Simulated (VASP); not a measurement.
# TaCuN2 (R-3m) in VASP: a series of runs, part 2 of 3

VASP 6.6.1.

### 3 Relaxation of cell and atoms, PBEsol, target pressure 15 GPa, at which the enthalpy is minimised

Input file INCAR:

```
SYSTEM = TaCuN2
ALGO     = Normal         ! electronic algorithm
EDIFF    = 1E-6           ! SCF threshold, eV
EDIFFG   = -0.008         ! ionic threshold
ENCUT    = 600            ! plane-wave cutoff, eV
GGA      = PS             ! functional
IBRION   = 2              ! ionic algorithm
ISIF     = 3              ! what is computed and relaxed
ISMEAR   = 0              ! smearing method
LASPH    = .TRUE.         ! aspherical terms in the spheres
LCHARG   = .FALSE.        ! write CHGCAR
LREAL    = .FALSE.        ! projectors in reciprocal space
LWAVE    = .FALSE.        ! write WAVECAR
NELM     = 100            ! most SCF steps
NSW      = 70             ! ionic steps
PREC     = Accurate       ! precision mode
PSTRESS  = 150.0        
SIGMA    = 0.01           ! smearing width, eV
```

Input file KPOINTS:

```
k-points
0
G
  12 12 12
  0 0 0
```

Input file POSCAR:

```
TaCuN2
1.0
    1.5252220085      0.8805873371      5.6891166585
   -1.5252220085      0.8805873371      5.6891166585
    0.0000000000     -1.7611746743      5.6891166585
Ta Cu N
1 1 2
Direct
    0.5000000000      0.5000000000      0.5000000000
    0.0000000000      0.0000000000      0.0000000000
    0.1049836338      0.1049836338      0.1049836338
    0.8950163662      0.8950163662      0.8950163662
```

Potentials or basis: VASP PAW PBE potentials, release 64 (Ta_pv, Cu, N).

Run with:

```
> cat potpaw_PBE.64/Ta_pv/POTCAR potpaw_PBE.64/Cu/POTCAR potpaw_PBE.64/N/POTCAR > POTCAR
> mpirun -np 1 vasp_std > vasp.out
```

OUTCAR:

```text
SYSTEM = TaCuN2
   EDIFF = 1E-6
   EDIFFG = -0.008
   ENCUT = 600
   GGA = PS
   IBRION = 2
   ISIF = 3
   ISMEAR = 0
   LASPH = .TRUE.
   LREAL = .FALSE.
   NELM = 100
   NSW = 70
   PREC = Accurate
   PSTRESS = 150.0

 ion  position               nearest neighbor table
   1  0.500  0.500  0.500-   3 2.05   4 2.05   3 2.05   3 2.05   4 2.05   4 2.05
   2  0.000  0.000  0.000-   3 1.79   4 1.79
   3  0.105  0.105  0.105-   2 1.79   1 2.05   1 2.05   1 2.05
   4  0.895  0.895  0.895-   2 1.79   1 2.05   1 2.05   1 2.05

  LATTYP: Found a trigonal (rhomboedric) cell.
 ALAT       =     5.9554835729
 COS(alpha) =     0.8688216813

  Lattice vectors:

 A1 = (   1.5252220085,   0.8805873371,   5.6891166585)
 A2 = (  -1.5252220085,   0.8805873371,   5.6891166585)
 A3 = (   0.0000000000,  -1.7611746743,   5.6891166585)

Analysis of symmetry for initial positions (statically):
=====================================================================
 Subroutine PRICEL returns:
 Original cell was already a primitive cell.

 Routine SETGRP: Setting up the symmetry group for a
 trigonal (rhombohedral) supercell.

 Subroutine GETGRP returns: Found 12 space group operations
 (whereof 12 operations were pure point group operations)
 out of a pool of 12 trial point group operations.

The static configuration has the point symmetry D_3d.

Analysis of symmetry for dynamics (positions and initial velocities):
=====================================================================
 Subroutine PRICEL returns:
 Original cell was already a primitive cell.

 Routine SETGRP: Setting up the symmetry group for a
 trigonal (rhombohedral) supercell.

 Subroutine GETGRP returns: Found 12 space group operations
 (whereof 12 operations were pure point group operations)
 out of a pool of 12 trial point group operations.

The dynamic configuration has the point symmetry D_3d.

 Subroutine INISYM returns: Found 12 space group operations
 (whereof 12 operations are pure point group operations),
 and found     1 'primitive' translations

----------------------------------------------------------------------------------------

                                     Primitive cell

  volume of cell :      45.8460

  direct lattice vectors                    reciprocal lattice vectors
     1.525222008  0.880587337  5.689116658     0.327821128  0.189267617  0.058591404
    -1.525222008  0.880587337  5.689116658    -0.327821128  0.189267617  0.058591404
     0.000000000 -1.761174674  5.689116658     0.000000000 -0.378535234  0.058591404

  length of vectors
     5.955483573  5.955483573  5.955483573     0.383042916  0.383042916  0.383042916

  position of ions in fractional coordinates (direct lattice)
     0.500000000  0.500000000  0.500000000
     0.000000000  0.000000000  0.000000000
     0.104983634  0.104983634  0.104983634
     0.895016366  0.895016366  0.895016366

  ion indices of the primitive-cell ions
   primitive index   ion index
                 1           1
                 2           2
                 3           3
                 4           4

----------------------------------------------------------------------------------------

 KPOINTS: k-points

Automatic generation of k-mesh.
 Grid dimensions read from file:
 generate k-points for:   12   12   12

 Generating k-lattice:

  Cartesian coordinates                     Fractional coordinates (reciprocal lattice)
     0.027318427  0.015772301  0.004882617     0.083333333  0.000000000  0.000000000
    -0.027318427  0.015772301  0.004882617     0.000000000  0.083333333  0.000000000
     0.000000000 -0.031544603  0.004882617    -0.000000000 -0.000000000  0.083333333

  Length of vectors
     0.031920243  0.031920243  0.031920243

  Shift w.r.t. Gamma in fractional coordinates (k-lattice)
     0.000000000  0.000000000  0.000000000

 Subroutine IBZKPT returns following result:
 ===========================================

 Found    189 irreducible k-points:

 Following reciprocal coordinates:
            Coordinates               Weight
  0.000000  0.000000  0.000000      1.000000
  0.083333 -0.000000  0.000000      6.000000
  0.166667 -0.000000  0.000000      6.000000
  0.250000 -0.000000 -0.000000      6.000000
  0.333333 -0.000000  0.000000      6.000000
  0.416667 -0.000000 -0.000000      6.000000
[... 16 lines left out ...]
  0.500000  0.166667 -0.000000     12.000000
 -0.416667  0.166667  0.000000     12.000000
 [... further k-points ...]
   k-points           NKPTS =    189   k-points in BZ     NKDIM =    189   number of bands    NBANDS=     20
   number of dos      NEDOS =    301   number of ions     NIONS =      4
   total plane-waves  NPLWV = 110592
   dimension x,y,z NGX =    48 NGY =   48 NGZ =   48
   dimension x,y,z NGXF=    96 NGYF=   96 NGZF=   96
   ions per type =               1   1   2
   NGX,Y,Z   is equivalent  to a cutoff of  13.40, 13.40, 13.40 a.u.
   NGXF,Y,Z  is equivalent  to a cutoff of  26.80, 26.80, 26.80 a.u.
 SYSTEM =  TaCuN2
   PREC   = accura    normal or accurate (medium, high low for compatibility)
   ISTART =      0    job   : 0-new  1-cont  2-samecut
   ICHARG =      2    charge: 1-file 2-atom 10-const
   ISPIN  =      1    spin polarized calculation?
   LNONCOLLINEAR =      F non collinear calculations
   LSORBIT =      F    spin-orbit coupling
   LASPH  =      T    aspherical Exc in radial PAW
   ENCUT  =  600.0 eV  44.10 Ry    6.64 a.u.  11.89 11.89 11.89*2*pi/ulx,y,z
   NELM   =    100;   NELMIN=  2; NELMDL= -5     # of ELM steps
   EDIFF  = 0.1E-05   stopping-criterion for ELM
   LREAL  =      F    real-space projection
   EDIFFG = -.8E-02   stopping-criterion for IOM
   NSW    =     70    number of steps for IOM
   IBRION =      2    ionic relax: 0-MD 1-quasi-New 2-CG
   NFREE  =      1    steps in history (QN), initial steepest desc. (CG)
   ISIF   =      3    stress and relaxation
   ISYM   =      2    0-nonsym 1-usesym 2-fastsym
   POTIM  = 0.5000    time-step for ionic-motion
   TEBEG  =    0.0;   TEEND  =   0.0 temperature during run
   PSTRESS=  150.0 pullay stress
   NELECT =      32.0000    total number of electrons
   NUPDOWN=      -1.0000    fix difference up-down
   EMIN   =  10.00;   EMAX   =-10.00  energy-range for DOS
   EFERMI =   0.00;   METHOD = LEGACY
   ISMEAR =     0;   SIGMA  =   0.01  broadening in eV -4-tet -1-fermi 0-gaus
   EFERMI_NEDOS =   21; number of points for ismear=-14 and -15
   IALGO  =     38    algorithm
   IMIX   =      4    mixing-type and parameters
     AMIX     =   0.40;   BMIX     =  1.00
     AMIX_MAG =   1.60;   BMIX_MAG =  1.00
  volume/ion in A,a.u.               =      11.46        77.35
  Fermi-wavevector in a.u.,A,eV,Ry     =   1.452193  2.744247 28.692838  2.108864
  Thomas-Fermi vector in A             =   2.569603
   LORBIT       =      0    0 simple, 1 ext, 2 COOP (PROOUT), +10 PAW based schemes
   GGA     = PS    functional components
   LHFCALC =     F    Hartree Fock is set to
   AEXX    =    0.0000 exact exchange contribution
   IVDW    =     0    specifies the selected vdW correction
   LEPSILON=     F    determine dielectric tensor
   LRPA    =     F    only Hartree local field effects (RPA)
 conjugate gradient relaxation of ions
 non-spin polarized calculation
 Gauss-broadening in eV      SIGMA  =   0.01
  energy-cutoff  :      600.00
  volume of cell :       45.85
 maximum number of plane-waves:      1549
   NGX = 23   NGY = 23   NGZ = 23

--------------------------------------- Ionic step        1  -------------------------------------------

 number of electron      31.9999997 magnetization

 Free energy of the ion-electron system (eV)
  ---------------------------------------------------
  ext. energy  EPLUGINS =         0.00000000
  ---------------------------------------------------
  free energy    TOTEN  =       -36.33770108 eV

  energy without entropy =      -36.33770108  energy(sigma->0) =      -36.33770108

------------------------ aborting loop because EDIFF is reached ----------------------------------------

  FORCE on cell =-STRESS in cart. coord.  units (eV):
  Direction    XX          YY          ZZ          XY          YZ          ZX
  --------------------------------------------------------------------------------------
  -------------------------------------------------------------------------------------
  Total        4.6335213      4.6335213      5.1462867      0.0000000     -0.0000000      0.0000000
  in kB      161.9273300    161.9273300    179.8469048      0.0000000     -0.0000000      0.0000000
  external PRESSURE =      17.9005216 kB  Pullay stress =     150.0000000 kB
[... 147 lines left out ...]
--------------------------------------- Ionic step        5  -------------------------------------------

 number of electron      31.9999995 magnetization

 Free energy of the ion-electron system (eV)
  ---------------------------------------------------
  ext. energy  EPLUGINS =         0.00000000
  ---------------------------------------------------
  free energy    TOTEN  =       -36.35697863 eV

  energy without entropy =      -36.35697863  energy(sigma->0) =      -36.35697863

 E-fermi :   5.8638     XC(G=0): -12.1522

 val. band max:        5.7847111233   @ k =   0.5000   0.5000   0.5000
 cond. band min:       5.9900027993   @ k =   0.5000  -0.0000  -0.0000
 fundamental gap:      0.2052916760
 Fermi energy:         5.8637508996

 k-point     1 :       0.0000    0.0000    0.0000
  band No.  band energies     occupation
      1     -29.5157      2.00000
      2     -29.1057      2.00000
      3     -29.1057      2.00000
      4     -10.9900      2.00000
      5      -7.9899      2.00000
      6      -2.5649      2.00000
[... 541 lines left out ...]
     19       9.4287      0.00000
     20       9.9389      0.00000

 [... further k-points ...]
[... 5 lines left out ...]
  --------------------------------------------------------------------------------------
  -------------------------------------------------------------------------------------
  Total        4.2915409      4.2915409      4.2998378      0.0000000     -0.0000000      0.0000000
  in kB      149.4531853    149.4531852    149.7421253      0.0000000     -0.0000000      0.0000000
  external PRESSURE =      -0.4505014 kB  Pullay stress =     150.0000000 kB
[... 23 lines left out ...]
  energy  without entropy=      -36.3569786330  energy(sigma->0) =      -36.35697863

  enthalpy is  TOTEN    =       -32.0497359704 eV   P V=        4.3072426626

 reached required accuracy - stopping structural energy minimisation
```

It took 35 min on 1 thread of Intel Xeon Platinum 8488C (Sapphire Rapids), shared host; peak memory 0.52 GiB.

What came out:

* Free energy: -36.3570 eV
* Relaxed volume: 11.50 Å³/atom
* Relaxed cell: a = 5.987 Å, b = 5.987 Å, c = 5.987 Å, α = 29.48°, β = 29.48°, γ = 29.48°
* Space group after relaxing (to 0.1 Å): R-3m (No. 166)
* Energy change on relaxing (the run minimises the enthalpy): -4.8 meV/atom
* Ionic steps: 5
* Pressure after relaxing: 15.0 GPa
* Largest force after relaxing: 0.008 eV/Å
* Band gap on the k mesh: 0.21 eV (least direct gap 0.63 eV)

Forces on the atoms (eV/Å):
```
Ta   0.000  0.000  0.000
Cu   0.000  0.000  0.000
N    0.000  0.000  0.008
N    0.000  0.000 -0.008
```

The path:
```
step  energy change (eV)  largest force (eV/Å)  pressure (GPa)  volume (Å³)
   1              0.0000                0.2469           16.79        45.85
   2             -0.0735                0.2474           10.51        46.70
   3             -0.0319                0.0636           14.40        46.15
   4             -0.0203                0.0026           14.90        46.02
   5             -0.0193                0.0079           14.95        46.01
```

Final structure:
```xyz
4
Lattice="1.5233 0.8795 5.7232 -1.5233 0.8795 5.7232 0.0000 -1.7590 5.7232" Properties=species:S:1:pos:R:3 pbc="T T T"
Ta    0.0000    0.0000    8.5848
Cu    0.0000    0.0000    0.0000
N     0.0000    0.0000    1.7935
N     0.0000    0.0000   15.3761
```

Levels at points of the mesh, in eV from the valence-band top:
```tsv
k point	band 13	band 14	band 15	band 16	band 17	band 18	band 19	band 20
(0.00, 0.00, 0.00)	-2.05	-2.05	-1.12	-1.12	1.31	1.31	1.39	4.86
(0.50, 0.00, 0.00)	-1.68	-1.15	-0.60	-0.43	0.21	3.45	3.87	4.03
(0.50, 0.50, 0.00)	-2.07	-1.81	-1.68	-1.05	1.14	3.25	3.86	3.88
(0.50, 0.50, 0.50)	-2.23	-2.23	0.00	0.00	1.24	1.24	3.10	4.95
```

Caveat: the cell is relaxed towards a set pressure, so the run minimises the enthalpy, not the energy; the PAW data sets were made with another functional, which shifts forces and pressure a little; spin-orbit coupling is left out, which moves the levels of the heavy elements. A k mesh can miss the band edges.

(Continued in part 3 of 3.)
